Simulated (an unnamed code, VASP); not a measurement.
# Sr2Fe2S2OF2: VASP beside the unnamed code, part 2 of 3

Wanted: the spread between two codes on one cell, functional and k mesh. The cell is taken from a series of VASP runs on this material, whose earlier steps may have relaxed, scaled or displaced it; both programs get it as it stands.

VASP 6.6.1 and the unnamed code.

So far. Step 2 (unnamed code: single point, LDA): The run ends at a pressure of -9.46 GPa, with forces up to 0.54 eV/Å.

## (3) VASP: single point, LDA

Level of this step: LDA, spin-polarised from an antiferromagnetic start; plane waves and PAW (Sr_sv, Fe, S, F, O) (VASP).

The same cell, functional (in two slightly different forms), mesh and smearing now go to VASP, with its own data sets and cutoff.

Lines of VASP's logs that name or quote its potential files are left out.

Contents of INCAR:

```
SYSTEM = Sr2Fe2S2OF2
PREC = Accurate
ENCUT = 480
EDIFF = 1E-06
NELM = 150
ISMEAR = 1
SIGMA = 0.15
LREAL = .FALSE.
ALGO = Normal
GGA = CA
NBANDS = 47
ISPIN = 2
MAGMOM = 0 0 3 -3 0 0 0 0 0
LMAXMIX = 4
LORBIT = 11
LWAVE = .FALSE.
LCHARG = .FALSE.
KPAR = 8
```

Contents of POSCAR:

```
Sr2Fe2S2OF2
1.0
   -2.0200000000      2.0200000000      8.9990000000
    2.0200000000     -2.0200000000      8.9990000000
    2.0200000000      2.0200000000     -8.9990000000
Sr Fe S F O
2 2 2 2 1
Direct
    0.3290000000      0.3290000000      0.0000000000
    0.6710000000      0.6710000000      0.0000000000
    0.5000000000      0.0000000000      0.5000000000
    0.0000000000      0.5000000000      0.5000000000
    0.9061900000      0.9061900000      0.0000000000
    0.0938100000      0.0938100000      0.0000000000
    0.7500000000      0.2500000000      0.5000000000
    0.2500000000      0.7500000000      0.5000000000
    0.5000000000      0.5000000000      0.0000000000
```

Contents of KPOINTS:

```
Automatic mesh
0
Gamma
10 10 10
0 0 0
```

PAW data sets: Sr_sv, Fe, S, F and O (LDA family, release 64).

The run is started by

```bash
$ mpirun -np 8 vasp_std
```

Numbers of over 12 decimals in the logs are rounded to 6 here.

The log of the run:

```text
[banner, memory and clock lines left out]
running    8 mpi-ranks, on    1 nodes
 distrk:  each k-point on    1 cores,    8 groups
 distr:  one band on    1 cores,    1 groups

 POSCAR found type information on POSCAR SrFeS F O
 POSCAR found :  5 types and       9 ions
|                                                                             |
|           W    W    AA    RRRRR   N    N  II  N    N   GGGG   !!!           |
|           W    W   A  A   R    R  NN   N  II  NN   N  G    G  !!!           |
|           W    W  A    A  R    R  N N  N  II  N N  N  G       !!!           |
|           W WW W  AAAAAA  RRRRR   N  N N  II  N  N N  G  GGG   !            |
|           WW  WW  A    A  R   R   N   NN  II  N   NN  G    G                |
|           W    W  A    A  R    R  N    N  II  N    N   GGGG   !!!           |
|                                                                             |
|     For optimal performance we recommend to set                             |
|       NCORE = 2 up to number-of-cores-per-socket                            |
|     NCORE specifies how many cores store one orbital (NPAR=cpu/NCORE).      |
|     This setting can greatly improve the performance of VASP for DFT.       |
|     The default, NCORE=1 might be grossly inefficient on modern             |
|     multi-core architectures or massively parallel machines. Do your        |
|     Unfortunately you need to use the default for GW and RPA                |
|     calculations (for HF NCORE is supported but not extensively tested      |
|     yet).                                                                   |
|                                                                             |

 LDA part: xc-table for (Slater(with rela. corr.)+CA(PZ))
 , standard interpolation
 POSCAR, INCAR and KPOINTS ok, starting setup
 FFT: planning ... GRIDC
 FFT: planning ... GRID_SOFT
 FFT: planning ... GRID
 WAVECAR not read
 entering main loop
       N       E                     dE             d eps       ncg     rms          rms(c)
DAV:   1     0.704783892721E+03    0.70478E+03   -0.28931E+04 19176   0.138E+03
DAV:   2     0.315313357585E+02   -0.67325E+03   -0.63174E+03 19991   0.384E+02
DAV:   3    -0.599587306346E+02   -0.91490E+02   -0.88907E+02 24561   0.156E+02
DAV:   4    -0.668957875539E+02   -0.69371E+01   -0.68764E+01 30688   0.400E+01
DAV:   5    -0.672530791525E+02   -0.35729E+00   -0.35658E+00 31863   0.743E+00    0.334E+01
DAV:   6    -0.699371667243E+02   -0.26841E+01   -0.90019E+01 26756   0.747E+01    0.511E+01
DAV:   7    -0.600696455484E+02    0.98675E+01   -0.57521E+01 27057   0.955E+01    0.191E+01
DAV:   8    -0.607578524047E+02   -0.68821E+00   -0.82292E+00 25395   0.120E+01    0.901E+00
DAV:   9    -0.601445474431E+02    0.61330E+00   -0.15419E+00 32177   0.127E+01    0.213E+00
DAV:  10    -0.601633061798E+02   -0.18759E-01   -0.49366E-01 27616   0.387E+00    0.134E+00
DAV:  11    -0.601597091840E+02    0.35970E-02   -0.34689E-02 31315   0.121E+00    0.744E-01
DAV:  12    -0.601579200620E+02    0.17891E-02   -0.52960E-03 27769   0.472E-01    0.382E-01
DAV:  13    -0.601586773582E+02   -0.75730E-03   -0.31331E-03 28610   0.328E-01    0.263E-01
DAV:  14    -0.601584192931E+02    0.25807E-03   -0.33935E-04 31674   0.153E-01    0.179E-01
DAV:  15    -0.601581878415E+02    0.23145E-03   -0.67511E-04 27580   0.151E-01    0.925E-02
DAV:  16    -0.601582152100E+02   -0.27369E-04   -0.12581E-04 29578   0.945E-02    0.382E-02
DAV:  17    -0.601582103771E+02    0.48329E-05   -0.19462E-05 28268   0.299E-02    0.198E-02
DAV:  18    -0.601582102562E+02    0.12091E-06   -0.33122E-06 18091   0.123E-02
   1 F= -.60158210E+02 E0= -.60152711E+02  d E =-.164964E-01  mag=     0.0000
```

From OUTCAR (step 3):

```text
ion  position               nearest neighbor table
   1  0.329  0.329  0.000-   7 2.47   8 2.47   8 2.47   7 2.47   9 3.08   5 3.18   5 3.18   5 3.18
                             5 3.18   4 3.68   4 3.68   3 3.68   3 3.68   2 4.03   2 4.03   2 4.03
   2  0.671  0.671  0.000-   8 2.47   7 2.47   7 2.47   8 2.47   9 3.08   6 3.18   6 3.18   6 3.18
                             6 3.18   3 3.68   3 3.68   4 3.68   4 3.68   1 4.03   1 4.03   1 4.03
   3  0.500  0.000  0.500-   9 2.02   9 2.02   6 2.63   6 2.63   5 2.63   5 2.63   4 2.86   4 2.86
                             4 2.86   4 2.86   2 3.68   2 3.68   1 3.68   1 3.68
   4  0.000  0.500  0.500-   9 2.02   9 2.02   6 2.63   6 2.63   5 2.63   5 2.63   3 2.86   3 2.86
                             3 2.86   3 2.86   2 3.68   1 3.68   1 3.68   2 3.68
   5  0.906  0.906  0.000-   3 2.63   4 2.63   3 2.63   4 2.63   1 3.18   1 3.18   1 3.18   1 3.18

  LATTYP: Found a body centered tetragonal cell.
 ALAT       =     4.0400000000
 C/A-ratio  =     4.4549504950

 Subroutine GETGRP returns: Found 16 space group operations
 (whereof 16 operations were pure point group operations)

The static configuration has the point symmetry D_4h.

 Found    102 irreducible k-points:

   k-points           NKPTS =    102   k-points in BZ     NKDIM =    102   number of bands    NBANDS=     47

   dimension x,y,z NGX =    70 NGY =   70 NGZ =   70
   dimension x,y,z NGXF=   140 NGYF=  140 NGZF=  140

   ENCUT  =  480.0 eV  35.28 Ry    5.94 a.u.  16.87 16.87 16.87*2*pi/ulx,y,z

   NELECT =      68.0000    total number of electrons

 k-points in reciprocal lattice and weights: Automatic mesh
   0.00000000  0.00000000  0.00000000       0.001
   0.10000000  0.00000000  0.00000000       0.008
   0.20000000  0.00000000  0.00000000       0.008
   0.30000000  0.00000000  0.00000000       0.008
   0.40000000 -0.00000000  0.00000000       0.008
   0.50000000  0.00000000  0.00000000       0.004
   0.10000000  0.10000000  0.00000000       0.008
   0.20000000  0.10000000  0.00000000       0.016
   0.30000000  0.10000000  0.00000000       0.016
[...]
-0.40000000 -0.40000000  0.40000000       0.002
   0.50000000  0.50000000  0.50000000       0.001

 average (electrostatic) potential at core
       1 -36.2798       2 -36.2798       3 -46.1616       4 -46.1616       5 -87.7058
       6 -87.7058       7 -75.7492       8 -75.7492       9 -73.4210

 E-fermi :   4.1724

 spin component 1
 k-point     1 :       0.0000    0.0000    0.0000
  band No.  band energies     occupation
    ...
     30       1.9928      1.00000
     31       2.2751      1.00000
     32       2.3187      1.00000
     33       3.3518      1.00000
     34       3.7952      1.00108
     35       4.2366      0.17205
     36       4.3654     -0.03491
     37       4.9218     -0.00000
     38       5.4237     -0.00000
     39       6.4584     -0.00000
    ...

 k-point     2 :       0.1000    0.0000    0.0000
  band No.  band energies     occupation
    ...
     30       2.0688      1.00000
     31       2.2736      1.00000
     32       2.3146      1.00000
     33       3.2745      1.00000
     34       3.7977      1.00117
     35       4.2627      0.07914
     36       4.3177     -0.02160
     37       5.0486     -0.00000
     38       5.4096     -0.00000
     39       6.7928     -0.00000
    ...

 k-point     3 :       0.2000    0.0000    0.0000
  band No.  band energies     occupation
    ...
     30       2.1370      1.00000
     31       2.2150      1.00000
     32       2.2946      1.00000
     33       3.1202      1.00000
     34       3.7998      1.00124
     35       4.3329     -0.03094
     36       4.3748     -0.03345
     37       5.3284     -0.00000
     38       5.3733     -0.00000
     39       7.3855      0.00000
    ...

 k-point     4 :       0.3000    0.0000    0.0000
  band No.  band energies     occupation
    ...
     30       1.9708      1.00000
     31       2.2368      1.00000
     32       2.3451      1.00000
     33       3.1401      1.00000
     34       3.8033      1.00138
     35       4.4233     -0.01976
     36       4.5751     -0.00049
     37       5.3293     -0.00000
     38       5.6058     -0.00000
     39       7.5129      0.00000
    ...

 k-point     5 :       0.4000   -0.0000    0.0000
  band No.  band energies     occupation
    ...
     30       1.7822      1.00000
     31       2.3022      1.00000
     32       2.3873      1.00000
     33       3.2772      1.00000
     34       3.8124      1.00179
     35       4.4992     -0.00430
     36       4.7809     -0.00000
     37       5.2946     -0.00000
     38       5.7957     -0.00000
     39       7.1838      0.00000
    ...

 k-point     6 :       0.5000    0.0000    0.0000
  band No.  band energies     occupation
    ...
     30       1.6895      1.00000
     31       2.3242      1.00000
     32       2.4021      1.00000
     33       3.3483      1.00000
     34       3.8179      1.00209
     35       4.5289     -0.00197
     36       4.8678     -0.00000
     37       5.2816     -0.00000
     38       5.8632     -0.00000
     39       7.0496     -0.00000
    ...

  Total      -10.0600668    -10.0600668     -6.5169903      0.0000000      0.0000000      0.0000000
  in kB     -109.7373486   -109.7373486    -71.0887168      0.0000000      0.0000000      0.0000000
  external PRESSURE =     -96.8544713 kB  Pullay stress =       0.0000000 kB

  energy-cutoff  :      480.00
  volume of cell :      146.88
      direct lattice vectors                 reciprocal lattice vectors
    -2.020000000  2.020000000  8.999000000     0.000000000  0.247524752  0.055561729
     2.020000000 -2.020000000  8.999000000     0.247524752  0.000000000  0.055561729
     2.020000000  2.020000000 -8.999000000     0.247524752  0.247524752  0.000000000

 POSITION                                       TOTAL-FORCE (eV/Angst)
 -----------------------------------------------------------------------------------
      0.00000      0.00000      5.92134        -0.000000     -0.000000      0.013016
      0.00000      0.00000     12.07666        -0.000000     -0.000000     -0.013016
      0.00000      2.02000      0.00000        -0.000000     -0.000000     -0.000000
      2.02000      0.00000      0.00000        -0.000000     -0.000000     -0.000000
      0.00000      0.00000     16.30961         0.000000      0.000000      0.559506
      0.00000      0.00000      1.68839         0.000000      0.000000     -0.559506
     -0.00000      2.02000      4.49950        -0.000000     -0.000000     -0.000000
      2.02000     -0.00000      4.49950        -0.000000     -0.000000     -0.000000
      0.00000      0.00000      8.99900        -0.000000     -0.000000     -0.000000
 -----------------------------------------------------------------------------------
    total drift:                                0.000000     -0.000000     -0.000000

  FREE ENERGIE OF THE ION-ELECTRON SYSTEM (eV)
  ---------------------------------------------------
  free  energy   TOTEN  =       -60.1582102562 eV

  energy  without entropy=      -60.1417138210  energy(sigma->0) =      -60.15271144

 total charge
# of ion       s       p       d       tot
------------------------------------------
    1        2.000   5.777   0.198   7.975
    2        2.000   5.777   0.198   7.975
    3        0.315   0.370   6.163   6.848
    4        0.315   0.370   6.163   6.848
    5        1.323   2.367   0.000   3.690
    6        1.323   2.367   0.000   3.690
    7        1.731   4.356   0.000   6.087
    8        1.731   4.356   0.000   6.087
    9        1.551   3.398   0.000   4.948
--------------------------------------------------
tot         12.288  29.138  12.721  54.148

 magnetization (x)
# of ion       s       p       d       tot
------------------------------------------
    1        0.000   0.000   0.000   0.000
    2        0.000   0.000   0.000   0.000
    3        0.017   0.019   3.001   3.037
    4       -0.017  -0.019  -3.001  -3.037
    5        0.000   0.000   0.000   0.000
    6        0.000   0.000   0.000   0.000
    7        0.000   0.000   0.000   0.000
    8        0.000   0.000   0.000   0.000
    9        0.000   0.000   0.000   0.000
--------------------------------------------------
tot          0.000   0.000   0.000   0.000

[... 6 further parts left out ...]
```

The magnetic state follows from one typed start and may not be the lowest.

## (4) Comparison

Known differences besides the potentials themselves: the two LDA forms differ slightly; the data sets hold 84 valence electrons in the unnamed code (default PAW (the set named soft_2) files) and 68 in VASP; the cutoff is 420 eV in the unnamed code and 480 eV in VASP; VASP's log shows a relativistic correction to its local exchange, the unnamed code's none; site moments are counted in spheres of each program's own size. Total energies have different zeros and are not compared.

Compared:

| quantity | unnamed code | VASP | difference |
| --- | --- | --- | --- |
| pressure (GPa) | -9.46 | -9.69 | +0.22 |
| pressure without the unnamed code's Pulay correction (GPa) | -9.82 | -9.69 | -0.13 |
| moment on Fe3 (μB) | 2.88 | 3.04 | -0.16 |
| moment on Fe4 (μB) | -2.88 | -3.04 | +0.16 |

Forces (eV/Å; atoms numbered as in POSCAR):

| atom | unnamed code x, y, z | VASP x, y, z |
| --- | --- | --- |
| Sr1 | 0.000, 0.000, -0.066 | 0.000, 0.000, 0.013 |
| Sr2 | 0.000, 0.000, 0.066 | 0.000, 0.000, -0.013 |
| Fe3 | 0.000, 0.000, 0.000 | 0.000, 0.000, 0.000 |
| Fe4 | 0.000, 0.000, 0.000 | 0.000, 0.000, 0.000 |
| S5 | 0.000, 0.000, 0.537 | 0.000, 0.000, 0.560 |
| S6 | 0.000, 0.000, -0.537 | 0.000, 0.000, -0.560 |
| F7 | 0.000, 0.000, 0.000 | 0.000, 0.000, 0.000 |
| F8 | 0.000, 0.000, 0.000 | 0.000, 0.000, 0.000 |
| O9 | 0.000, 0.000, 0.000 | 0.000, 0.000, 0.000 |

The forces differ by 22 meV/Å r.m.s., which is 14.7 % of the r.m.s. force of 0.15 eV/Å (both taken over all components). The unnamed code's pressure holds a Pulay correction of 0.36 GPa; VASP's holds none.

## (5) What the set-up changes

Further runs change the set-up of one program: the unnamed code's method, potentials or start, or VASP's data sets, cutoff or form of LDA. The table gives the unnamed code less VASP for each quantity, since a change that brings one quantity closer may part another. Site moments also change with the sphere that a data set brings.

| run | r.m.s. force difference (meV/Å) | pressure (GPa) | pressure without the unnamed code's Pulay correction (GPa) | moment on Fe3 (μB) | moment on Fe4 (μB) |
| --- | --- | --- | --- | --- | --- |
| as above | 22 | 0.22 | -0.13 | -0.16 | 0.16 |
| cores kept as stored | 22 | 0.28 | -0.040 | -0.16 | 0.16 |
| norm-conserving potentials (cutoff 1225 eV) | 29 | 0.39 |  | -0.11 | 0.11 |

Wall times of the further runs, in the table's order: the unnamed code 95 s and the unnamed code 4 min, on 4 threads of Arm Neoverse V2, shared host.

## (6) VASP: single point, PBE

A single point gives forces, pressure and levels at one fixed geometry, so differences don't come from the geometry; what else differs is listed under the comparison.

Edit INCAR of step 3 so:

```diff
@@ -9,3 +9,3 @@
 ALGO = Normal
-GGA = CA
+GGA = PE
 NBANDS = 47
```

POSCAR is that of step 3.

KPOINTS is that of step 3.

PAW data sets: Sr_sv, Fe, S, F and O (PBE family, release 64).

The run is started by

```bash
$ mpirun -np 8 vasp_std
```

The log of the run:

```text
[banner, memory and clock lines left out]
running    8 mpi-ranks, on    1 nodes
[...]
[... a notice as in an earlier step ...]

 LDA part: xc-table for (Slater+PW92), standard interpolation
 POSCAR, INCAR and KPOINTS ok, starting setup
[...]
entering main loop
       N       E                     dE             d eps       ncg     rms          rms(c)
DAV:   1     0.693045788687E+03    0.69305E+03   -0.29239E+04 19176   0.137E+03
DAV:   2     0.324287862886E+02   -0.66062E+03   -0.61951E+03 20099   0.377E+02
DAV:   3    -0.549094655904E+02   -0.87338E+02   -0.85119E+02 23897   0.152E+02
DAV:   4    -0.615293426340E+02   -0.66199E+01   -0.65625E+01 30472   0.378E+01
[...]
DAV:  16    -0.548403401445E+02   -0.62757E-05   -0.41591E-05 29088   0.355E-02    0.182E-02
DAV:  17    -0.548403376801E+02    0.24644E-05   -0.79531E-06 28468   0.226E-02    0.732E-03
DAV:  18    -0.548403379000E+02   -0.21982E-06   -0.29773E-06 21736   0.930E-03
   1 F= -.54840338E+02 E0= -.54843483E+02  d E =0.943599E-02  mag=    -0.0000
```

Hardware: 8 MPI ranks of Intel Xeon 6975P-C (Granite Rapids), shared host.

From OUTCAR (step 6):

```text
  Total       -0.5365660     -0.5365660      0.0782558      0.0000000      0.0000000     -0.0000000
  in kB       -5.8529763     -5.8529763      0.8536305      0.0000000      0.0000000     -0.0000000
  external PRESSURE =      -3.6174407 kB  Pullay stress =       0.0000000 kB

 POSITION                                       TOTAL-FORCE (eV/Angst)
 -----------------------------------------------------------------------------------
      0.00000      0.00000      5.92134        -0.000000     -0.000000      0.210571
      0.00000      0.00000     12.07666         0.000000      0.000000     -0.210571
      0.00000      2.02000      0.00000         0.000000      0.000000     -0.000000
      2.02000      0.00000      0.00000         0.000000      0.000000     -0.000000
      0.00000      0.00000     16.30961        -0.000000     -0.000000      0.311857
      0.00000      0.00000      1.68839         0.000000      0.000000     -0.311857
     -0.00000      2.02000      4.49950         0.000000      0.000000     -0.000000
      2.02000     -0.00000      4.49950         0.000000      0.000000      0.000000
      0.00000      0.00000      8.99900         0.000000      0.000000     -0.000000
 -----------------------------------------------------------------------------------
    total drift:                                0.000000      0.000000     -0.000000

  FREE ENERGIE OF THE ION-ELECTRON SYSTEM (eV)
  ---------------------------------------------------
  free  energy   TOTEN  =       -54.8403379000 eV

  energy  without entropy=      -54.8497738929  energy(sigma->0) =      -54.84348323

 magnetization (x)
# of ion       s       p       d       tot
------------------------------------------
    1        0.000   0.000   0.000   0.000
    2        0.000   0.000   0.000   0.000
    3        0.024   0.022   3.236   3.281
    4       -0.024  -0.022  -3.236  -3.281
    5        0.000   0.000   0.000   0.000
    6        0.000   0.000   0.000   0.000
    7        0.000   0.000   0.000   0.000
    8        0.000   0.000   0.000   0.000
    9        0.000   0.000   0.000   0.000
--------------------------------------------------
tot          0.000   0.000   0.000   0.000

[... 2 parts as in an earlier step ...]

[... 1 further part left out ...]
[key lines of the parts left out:]
E-fermi :   4.4024
```

The run ends at a pressure of -0.36 GPa, with forces up to 0.31 eV/Å.

## (7) the unnamed code: single point, PBE

The same cell, functional, mesh and smearing now go to the unnamed code, which takes its cutoff from its data sets.

The cell is taken from a series of VASP runs on this material, whose earlier steps may have relaxed, scaled or displaced it; both programs get it as it stands.

Contents of input.yaml:

```yaml
crystal:
  lattice:
    - [-2.02, 2.02, 8.999]
    - [2.02, -2.02, 8.999]
    - [2.02, 2.02, -8.999]
  atoms:
    - { symbol: Sr, position: [0.329, 0.329, 0.0] }
    - { symbol: Sr, position: [0.671, 0.671, 0.0] }
    - { symbol: Fe, position: [0.5, 0.0, 0.5], spin: 3.0 }
    - { symbol: Fe, position: [0.0, 0.5, 0.5], spin: -3.0 }
    - { symbol: S, position: [0.90619, 0.90619, 0.0] }
    - { symbol: S, position: [0.09381, 0.09381, 0.0] }
    - { symbol: F, position: [0.75, 0.25, 0.5] }
    - { symbol: F, position: [0.25, 0.75, 0.5] }
    - { symbol: O, position: [0.5, 0.5, 0.0] }
hamiltonian:
  xc: pbe
  pseudopotentials: { kind: paw }
magnetization:
  spin_polarized: true
kpoints:
  mp_grid: { grid: [10, 10, 10] }
scf:
  occupations: { method: methfessel_paxton, width: 0.15 }
  n_extra_bands: 11
output:
  forces: true
  stress: true
  eigenvalues: true
```

The run is started by

```bash
$ dft run input.yaml --threads 4 --pin off --max-ram 9216MiB --backend cpu --events-out ev --progress --plain --runs-dir out
```

The log of the run:

```text
[...]
Crystal: 9 atoms, lattice volume = 146.878 Å³
Basis set: ecut = 420 eV, 2899 PW (Γ), FFT grids on a1+a3, a2+a3, a3, exchange–correlation on 60×60×128 points (8 copies of the dense FFT grid, shifted against one another)
Bands: 53, of which v1, the nominal top of the filled ones, is band 42 counted from 1 (41 counted from 0)
[...]
k-point 1 ↑: bands = [... 38 lower, 7.9833, 8.0892, 8.8444, 9.4479, 10.1239, 10.2400, 10.7914, 11.3900, ... 7 higher]
  k-point 2 ↑: bands = [... 38 lower, 7.9235, 8.4925, 8.6571, 9.6501, 10.2231, 10.2899, 11.1541, 11.2742, ... 7 higher]
  k-point 170 ↓: bands = [... 38 lower, 7.5865, 7.9692, 8.9628, 9.2848, 10.1027, 10.2929, 10.6566, 11.5834, ... 7 higher]
[key lines of the parts left out:]
SCF converged after 25 iterations
Magnetization: 0.0001 μB (42.0000 up, 42.0000 down)
Free energy (F): -20047.895943 eV
Fermi energy:    9.810248 eV
P = ⅓ Tr σ = -0.4284 GPa (-4.284 kbar)
```

Elapsed: 87 s, on 4 threads of Arm Neoverse V2, shared host; peak memory 1.8 GiB.

The run ends at a pressure of -0.43 GPa, with forces up to 0.30 eV/Å.

(Part 2 of 3 ends here.)

[Lines on the potential files, build, host, timing and source positions are cut from VASP's logs without a mark.]

[Logs are printed without paths, hosts, clocks, repeated set-up lines and the standing remarks that a program may print on its own settings, such as how far it seeks lower states.]

[Hosts, paths, dates, database ids (printed as entryN), source tags and the programs' standing remarks are cut or masked in the printed files.]
